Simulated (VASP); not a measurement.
# Shielding tensors and field gradients of BaO

Wanted: the shieldings and field gradients at the nuclei of BaO. The cell has space group P6_3/mmc, a computed entry that need not be the common form of this compound. The start is a computed cell from the Materials Project.

Method: LDA; plane waves and PAW (Ba_sv_GW, O), in the first sound run; inputs show where later runs differ, in VASP 6.6.1.

Report form: the programs' logs are mostly left out.

## (1) Starting point

The structure is hexagonal, space group P6_3/mmc (No. 194). Conventional cell: a = 3.819 Å, b = 3.819 Å, c = 6.654 Å, α = 90.00°, β = 90.00°, γ = 120.00°. Ba has 6 O at 2.76 Å nearest. O has 6 Ba at 2.76 Å nearest. Farther neighbours and most contacts between anions are not listed.

## (2) Ground state

Linear response needs an insulator, so the gap is checked first.

Input file INCAR:

```
SYSTEM = BaO
PREC = Accurate
ENCUT = 520
EDIFF = 1E-07
NELM = 100
ISMEAR = 0
SIGMA = 0.01
LREAL = .FALSE.
ALGO = Normal
GGA = CA
NBANDS = 22
LORBIT = 11
LWAVE = .FALSE.
LCHARG = .FALSE.
KPAR = 4
```

Input file POSCAR:

```
BaO
1.0
    3.8186334614      0.0000000000      0.0000000000
   -1.9093167307      3.3070335853      0.0000000000
    0.0000000000      0.0000000000      6.6541991900
Ba O
2 2
Direct
    0.6666666667      0.3333333333      0.7500000000
    0.3333333333      0.6666666667      0.2500000000
    0.0000000000      0.0000000000      0.0000000000
    0.0000000000      0.0000000000      0.5000000000
```

Input file KPOINTS:

```
Automatic mesh
0
Gamma
6 6 3
0 0 0
```

The projector-augmented-wave data sets are Ba_sv_GW and O (PBE family, release 64).

Command:

```bash
$ mpirun -np 4 vasp_std
```

Elapsed: 4.6 s, on 4 MPI ranks of Intel Xeon 6975P-C (Granite Rapids), shared host; peak memory 0.68 GiB; 16 s of CPU time.

The gap is read on the k-mesh alone, so it is an upper bound where the band edges lie off the mesh. The PAW data sets were made with PBE, though LDA sets exist; this is a small mismatch.

A gap read on the k-mesh alone can miss the band edges.

This step gave:

| Property | Result |
| --- | --- |
| free energy (TOTEN) | -29.31 eV |
| Fermi energy | 4.137 eV |
| pressure | -6.098 GPa |
| gap on the k-mesh | 2.386 eV |
| least direct gap on the k-mesh | 2.425 eV |

The cell has a gap of 2.39 eV on this mesh and a pressure of -6.1 GPa, which holds the misfit of the given cell and coordinates with this functional, and any error of cutoff, mesh and data sets. Spin-orbit coupling is left out, which can shift or reorder these edges.

## (3) Shielding tensors

This step: chemical shifts by linear response (GIPAW), LDA; plane waves and PAW (Ba_sv_GW, O) (VASP 6.6.1).

LCHIMAG computes the induced currents by linear response. It needs tightly converged orbitals and a cutoff well above the default; LEFG adds the field gradients at no cost.

Input file INCAR:

```
SYSTEM = BaO
PREC = Accurate
ENCUT = 560
EDIFF = 1E-09
NELM = 100
ISMEAR = 0
SIGMA = 0.01
LREAL = .FALSE.
ALGO = Normal
GGA = CA
NBANDS = 22
LWAVE = .FALSE.
LCHARG = .FALSE.
KPAR = 4
LCHIMAG = .TRUE.
LEFG = .TRUE.
DQ = 0.001
ICHIBARE = 1
LNMR_SYM_RED = .TRUE.
```

POSCAR is that of step 2.

Input file KPOINTS:

```
Automatic mesh
0
Gamma
9 9 5
0 0 0
```

Potentials, in the order of the species: Ba_sv_GW and O (LDA family, release 64).

Command:

```bash
$ mpirun -np 4 vasp_std
```

Run time: 10 min. Hardware: 4 MPI ranks; peak memory 3.8 GiB.

Spin-orbit coupling is left out, which changes shieldings on and beside heavy atoms by much.

Numbers from this step:

- free energy (TOTEN): -32.23 eV
- Fermi energy: 4.163 eV
- pressure: -6.118 GPa
- gap on the k-mesh: 2.427 eV
- least direct gap on the k-mesh: 2.479 eV

Valence and core; the G = 0 term is that of a spherical sample. NMR shielding, by row:

```
atom  isotropic shielding (ppm)  span (ppm)     skew  isotropic shielding without the G = 0 term (ppm)
 Ba1                       4172       504.9       -1                                              4163
 Ba2                       4172       504.9       -1                                              4163
  O3                     -430.6       27.36  -0.9993                                            -439.6
  O4                     -430.6       27.36  -0.9993                                            -439.6
```

Electric field gradients, by row:

```
atom  Vxx (V/Å²)  Vyy (V/Å²)  Vzz (V/Å²)  asymmetry
 Ba1       57.93       57.93      -115.9          0
 Ba2       57.93       57.93      -115.9          0
  O3       0.153       0.147        -0.3      0.022
  O4       0.153       0.147        -0.3      0.022
```

## (4) What came out

```yaml
ba_isotropic_shielding: 4172.2 ppm
o_isotropic_shielding: -430.6 ppm
```

At LDA the isotropic shieldings are Ba 4172.2 ppm; O -430.6 ppm. The widest tensor is that of Ba1, with a span (largest less smallest principal value) of 505 ppm. The largest field gradient is Vzz = -116 V/Å² at Ba1. Shifts were not obtained, since a shift is the shielding of a reference compound, computed alike, less these values. The G = 0 term is the part set by the sample's shape, taken here for a sphere. Spin-orbit effects on the shifts of and near heavy atoms are left out. No finer mesh was run. The cell has space group P6_3/mmc, a computed entry that need not be the common form of this compound. The given cell is kept, although it stands at -6.1 GPa at LDA and ENCUT = 560 eV, which holds the mismatch of the given cell with this functional and any basis-set error.

[Lines on the potential files, build, host, timing and source positions are cut from VASP's logs without a mark.]

[Logs are printed without paths, hosts, clocks, repeated set-up lines and the standing remarks that a program may print on its own settings, such as how far it seeks lower states.]

[Hosts, paths, dates, database ids (printed as entryN), source tags and the programs' standing remarks are cut or masked in the printed files.]
